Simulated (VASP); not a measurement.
# SrCa3 (Pm-3m) in VASP: further runs, part 2 of 2

VASP 6.6.1.

## Step 3: Single point, r2SCAN

This run uses another cell than the first one, of 43.20 Å³/atom.

The input, POSCAR:

```
SrCa3
1.0
    5.5701171186      0.0000000000      0.0000000000
    0.0000000000      5.5701171186      0.0000000000
    0.0000000000      0.0000000000      5.5701171186
Sr Ca
1 3
Direct
    0.0000000000      0.0000000000      0.0000000000
    0.0000000000      0.5000000000      0.5000000000
    0.5000000000      0.0000000000      0.5000000000
    0.5000000000      0.5000000000      0.0000000000
```

The input, INCAR.step1:

```
PREC = Accurate
ENCUT = 520
ISMEAR = -1
SIGMA = 0.1
LREAL = F
LASPH = T
NELM = 60
NBANDS = 28
GGA = PE
ALGO = Normal
EDIFF = 1E-4
LWAVE = T
LCHARG = F
```

The input, INCAR.step2:

```
PREC = Accurate
ENCUT = 520
EDIFF = 1E-7
ISMEAR = -1
SIGMA = 0.1
LREAL = F
LASPH = T
NELM = 60
ALGO = Normal
ISIF = 2
LWAVE = F
LCHARG = F
METAGGA = R2SCAN
LMIXTAU = T
NBANDS = 28
ISTART = 1
```

The input, KPOINTS:

```
Automatic mesh
0
Gamma
  4 4 4
```

Potentials or basis: VASP PAW PBE potentials, release 64 (Sr_sv, Ca_sv).

Run with:

```sh
$ cat potpaw_PBE.64/Sr_sv/POTCAR potpaw_PBE.64/Ca_sv/POTCAR > POTCAR
$ cp INCAR.step1 INCAR
$ mpirun -np 1 vasp_std > vasp.out
$ cp INCAR.step2 INCAR
$ mpirun -np 1 vasp_std > vasp.out
```

OUTCAR:

```text
PREC = Accurate
   ENCUT = 520
   EDIFF = 1E-7
   ISMEAR = -1
   LREAL = F
   LASPH = T
   NELM = 60
   ISIF = 2
   METAGGA = R2SCAN
   ISTART = 1

 ion  position               nearest neighbor table
   1  0.000  0.000  0.000-   2 3.94   3 3.94   4 3.94   2 3.94   3 3.94   2 3.94   4 3.94   2 3.94
                             3 3.94   4 3.94   3 3.94   4 3.94
   2  0.000  0.500  0.500-   1 3.94   1 3.94   1 3.94   1 3.94
   3  0.500  0.000  0.500-   1 3.94   1 3.94   1 3.94   1 3.94
   4  0.500  0.500  0.000-   1 3.94   1 3.94   1 3.94   1 3.94

  LATTYP: Found a simple cubic cell.
 ALAT       =     5.5701171186

  Lattice vectors:

 A1 = (   5.5701171186,   0.0000000000,   0.0000000000)
 A2 = (   0.0000000000,   5.5701171186,   0.0000000000)
 A3 = (   0.0000000000,   0.0000000000,   5.5701171186)

Analysis of symmetry for initial positions (statically):
=====================================================================
 Subroutine PRICEL returns:
 Original cell was already a primitive cell.

 Routine SETGRP: Setting up the symmetry group for a
 simple cubic supercell.

[... 153 lines left out ...]
  energy without entropy =      -36.02680874  energy(sigma->0) =      -36.10311186

 E-fermi :   2.0197     XC(G=0):  -8.2591

 val. band max:        1.9877899353   @ k =   0.5000   0.2500   0.2500
 cond. band min:       2.0498598601   @ k =   0.2500   0.2500   0.0000
 fundamental gap:      0.0620699248
 Fermi energy:         2.0196746575

 k-point     1 :       0.0000    0.0000    0.0000
  band No.  band energies     occupation
      1     -41.7372      2.00000
      2     -41.7241      2.00000
      3     -41.7241      2.00000
      4     -35.4662      2.00000
      5     -21.8835      2.00000
      6     -21.8835      2.00000
[... 299 lines left out ...]
     27       4.5341      0.00000
     28       4.6570      0.00000

------------------------ aborting loop because EDIFF is reached ----------------------------------------

  FORCE on cell =-STRESS in cart. coord.  units (eV):
  Direction    XX          YY          ZZ          XY          YZ          ZX
  --------------------------------------------------------------------------------------
  -------------------------------------------------------------------------------------
  Total        1.5089678      1.5089678      1.5089678      0.0000000      0.0000000     -0.0000000
  in kB       13.9893516     13.9893516     13.9893516      0.0000000      0.0000000     -0.0000000
  external PRESSURE =      13.9893516 kB  Pullay stress =       0.0000000 kB

 VOLUME and BASIS-vectors are now :
 -----------------------------------------------------------------------------
  energy-cutoff  :      520.00
  volume of cell :      172.82
      direct lattice vectors                 reciprocal lattice vectors
     5.570117119  0.000000000  0.000000000     0.179529439  0.000000000  0.000000000
     0.000000000  5.570117119  0.000000000     0.000000000  0.179529439  0.000000000
     0.000000000  0.000000000  5.570117119     0.000000000  0.000000000  0.179529439

 POSITION                                       TOTAL-FORCE (eV/Angst)
 -----------------------------------------------------------------------------------
      0.00000      0.00000      0.00000         0.000000      0.000000      0.000000
      0.00000      2.78506      2.78506         0.000000      0.000000      0.000000
      2.78506      0.00000      2.78506         0.000000      0.000000      0.000000
      2.78506      2.78506      0.00000         0.000000      0.000000      0.000000
 -----------------------------------------------------------------------------------
    total drift:                                0.000000     -0.000000     -0.000000

  FREE ENERGIE OF THE ION-ELECTRON SYSTEM (eV)
  ---------------------------------------------------
  free  energy   TOTEN  =       -36.1794149862 eV

  energy  without entropy=      -36.0268087373  energy(sigma->0) =      -36.10311186
```

OUTCAR.step1:

```text
PREC = Accurate
   ENCUT = 520
   ISMEAR = -1
   LREAL = F
   LASPH = T
[... 521 lines left out ...]
      0.00000      0.00000      0.00000         0.000000      0.000000      0.000000
      0.00000      2.78506      2.78506         0.000000      0.000000      0.000000
      2.78506      0.00000      2.78506         0.000000      0.000000      0.000000
      2.78506      2.78506      0.00000         0.000000      0.000000      0.000000
 -----------------------------------------------------------------------------------
    total drift:                                0.000000     -0.000000     -0.000000

  FREE ENERGIE OF THE ION-ELECTRON SYSTEM (eV)
  ---------------------------------------------------
  free  energy   TOTEN  =        -7.4564710353 eV

  energy  without entropy=       -7.3013955873  energy(sigma->0) =       -7.37893331
```

OSZICAR.step1:

```text
N       E                     dE             d eps       ncg     rms          rms(c)
DAV:   1     0.370019789222E+03    0.37002E+03   -0.19303E+04   560   0.130E+03
DAV:   2     0.181783816743E+02   -0.35184E+03   -0.34714E+03   596   0.379E+02
DAV:   3    -0.505904877255E+01   -0.23237E+02   -0.22819E+02   920   0.721E+01
DAV:   4    -0.736033500387E+01   -0.23013E+01   -0.22889E+01   864   0.186E+01
DAV:   5    -0.748979069046E+01   -0.12946E+00   -0.12930E+00   808   0.359E+00    0.141E+01
DAV:   6    -0.746508343114E+01    0.24707E-01   -0.96381E-02   732   0.200E+00    0.814E+00
DAV:   7    -0.745730252978E+01    0.77809E-02   -0.61058E-02   720   0.213E+00    0.341E-01
DAV:   8    -0.745639080980E+01    0.91172E-03   -0.65677E-03   788   0.519E-01    0.127E-01
DAV:   9    -0.745647103534E+01   -0.80226E-04   -0.52681E-04   624   0.866E-02
   1 F= -.74564710E+01 E0= -.73789333E+01  d E =-.155075E+00
```

Run time: 3.3 min. Hardware: 1 thread of Oxide Virtual Turin-like, shared host; peak memory 0.27 GiB.

What came out:

| Property | Result |
| --- | --- |
| Free energy | -36.1794 eV |
| Pressure | 1.4 GPa |
| Band gap on the k mesh | zero (bands 20 and 21 overlap by 0.68 eV) |

Levels at points of the mesh, in eV from the Fermi level:
| k point | band 18 | band 19 | band 20 | band 21 | band 22 | band 23 |
| --- | --- | --- | --- | --- | --- | --- |
| (0.00, 0.00, 0.00) | -0.58 | -0.58 | -0.26 | 0.70 | 0.70 | 0.70 |
| (0.50, 0.00, 0.00) | -2.74 | 0.08 | 0.36 | 0.68 | 0.68 | 0.98 |
| (0.50, 0.50, 0.00) | -1.47 | -1.47 | -1.42 | 1.03 | 1.03 | 1.08 |
| (0.50, 0.50, 0.50) | -1.07 | -1.07 | -0.60 | -0.33 | -0.04 | -0.04 |

Caveat: the PAW data sets were made with another functional, which shifts forces and pressure a little.

## Step 4: Single point, r2SCAN

This run uses another cell than the first one, of 44.37 Å³/atom.

The input, POSCAR:

```
SrCa3
1.0
    5.6198529388      0.0000000000      0.0000000000
    0.0000000000      5.6198529388      0.0000000000
    0.0000000000      0.0000000000      5.6198529388
Sr Ca
1 3
Direct
    0.0000000000      0.0000000000      0.0000000000
    0.0000000000      0.5000000000      0.5000000000
    0.5000000000      0.0000000000      0.5000000000
    0.5000000000      0.5000000000      0.0000000000
```

The input, INCAR.step1:

```
SYSTEM = SrCa3
PREC = Accurate ; ENCUT = 520
ISMEAR = -1 ; SIGMA = 0.1
LREAL = .False. ; LASPH = .True.
NELM = 100 ; NBANDS = 28
GGA = PE ; ALGO = Normal
EDIFF = 1E-4 ; LWAVE = .True.
LCHARG = .False.
```

The input, INCAR.step2:

```
SYSTEM = SrCa3
PREC = Accurate ; ENCUT = 520
EDIFF = 1E-6 ; ISMEAR = -1
SIGMA = 0.1 ; LREAL = .False.
LASPH = .True. ; NELM = 100
ALGO = Normal ; ISIF = 2
LWAVE = .False. ; LCHARG = .False.
METAGGA = R2SCAN ; LMIXTAU = .True.
NBANDS = 28 ; ISTART = 1
```

The input, KPOINTS:

```
Automatic mesh
0
Gamma
  4 4 4
  0 0 0
```

Run with:

```sh
$ cat potpaw_PBE.64/Sr_sv/POTCAR potpaw_PBE.64/Ca_sv/POTCAR > POTCAR
$ cp INCAR.step1 INCAR
$ mpirun -np 1 vasp_std > vasp.out
$ cp INCAR.step2 INCAR
$ mpirun -np 1 vasp_std > vasp.out
```

Wall time 2.3 min (1 thread of Oxide Virtual Turin-like, shared host); peak memory 0.27 GiB.

The run converged. Its results:

* Free energy: -36.2139 eV
* Pressure: 0.9 GPa
* Band gap on the k mesh: zero (bands 20 and 21 overlap by 0.71 eV)

Levels at points of the mesh, in eV from the Fermi level:
```csv
k point,band 18,band 19,band 20,band 21,band 22,band 23
"(0.00, 0.00, 0.00)",-0.55,-0.55,-0.24,0.72,0.72,0.72
"(0.50, 0.00, 0.00)",-2.72,0.10,0.37,0.67,0.67,0.96
"(0.50, 0.50, 0.00)",-1.48,-1.48,-1.42,1.03,1.03,1.07
"(0.50, 0.50, 0.50)",-1.06,-1.06,-0.60,-0.34,-0.07,-0.07
```

Caveat: the PAW data sets were made with another functional, which shifts forces and pressure a little.

## Step 5: Single point, r2SCAN

This run uses another cell than the first one, of 45.54 Å³/atom.

The input, POSCAR:

```
SrCa3
1.0
    5.6687236782      0.0000000000      0.0000000000
    0.0000000000      5.6687236782      0.0000000000
    0.0000000000      0.0000000000      5.6687236782
Sr Ca
1 3
Direct
    0.0000000000      0.0000000000      0.0000000000
    0.0000000000      0.5000000000      0.5000000000
    0.5000000000      0.0000000000      0.5000000000
    0.5000000000      0.5000000000      0.0000000000
```

The input, INCAR.step1:

```
PREC = Accurate
ENCUT = 520
ISMEAR = -1
SIGMA = 0.1
LREAL = F
LASPH = T
NELM = 100
NBANDS = 28
GGA = PE
ALGO = Normal
EDIFF = 1E-4
LWAVE = T
LCHARG = F
```

The input, INCAR.step2:

```
PREC = Accurate
ENCUT = 520
EDIFF = 1E-7
ISMEAR = -1
SIGMA = 0.1
LREAL = F
LASPH = T
NELM = 100
ALGO = Normal
ISIF = 2
LWAVE = F
LCHARG = F
METAGGA = R2SCAN
LMIXTAU = T
NBANDS = 28
ISTART = 1
```

The input, KPOINTS:

```
Automatic mesh
0
Gamma
  4 4 4
```

Run with:

```sh
$ cat potpaw_PBE.64/Sr_sv/POTCAR potpaw_PBE.64/Ca_sv/POTCAR > POTCAR
$ cp INCAR.step1 INCAR
$ mpirun -np 1 vasp_std > vasp.out
$ cp INCAR.step2 INCAR
$ mpirun -np 1 vasp_std > vasp.out
```

It took 3.4 min on 1 thread of Oxide Virtual Turin-like, shared host; peak memory 0.27 GiB.

Results (log left out):

```
Free energy            : -36.2340 eV
Pressure               : 0.4 GPa
Band gap on the k mesh : zero (bands 20 and 21 overlap by 0.74 eV)
```

Levels at points of the mesh, in eV from the Fermi level:
| k point | band 18 | band 19 | band 20 | band 21 | band 22 | band 23 |
| --- | --- | --- | --- | --- | --- | --- |
| (0.00, 0.00, 0.00) | -0.52 | -0.52 | -0.22 | 0.73 | 0.73 | 0.73 |
| (0.50, 0.00, 0.00) | -2.71 | 0.13 | 0.38 | 0.66 | 0.66 | 0.94 |
| (0.50, 0.50, 0.00) | -1.48 | -1.48 | -1.42 | 1.02 | 1.02 | 1.06 |
| (0.50, 0.50, 0.50) | -1.05 | -1.05 | -0.60 | -0.36 | -0.10 | -0.10 |

Caveat: the PAW data sets were made with another functional, which shifts forces and pressure a little.

## Step 6: The runs side by side

| cell | gap on the mesh (eV) | pressure (GPa) |
| --- | --- | --- |
| a = 5.519 Å, 4 atoms | none | 2.0 |
| a = 5.570 Å, 4 atoms | none | 1.4 |
| a = 5.620 Å, 4 atoms | none | 0.9 |
| a = 5.669 Å, 4 atoms | none | 0.4 |

Alike in all rows: task single point; level r2SCAN; potentials or basis VASP PAW PBE potentials, release 64 (Sr_sv, Ca_sv); no spin polarisation; k mesh 4 × 4 × 4; cutoff (eV) 520; smearing fermi-dirac 0.1 eV.

Caveats: the PAW data sets were made with another functional, which shifts forces and pressure a little.

Absolute energies hang on the potentials; compare differences alone.

The gap in the log of VASP goes by the Fermi energy; the results here count the filled bands.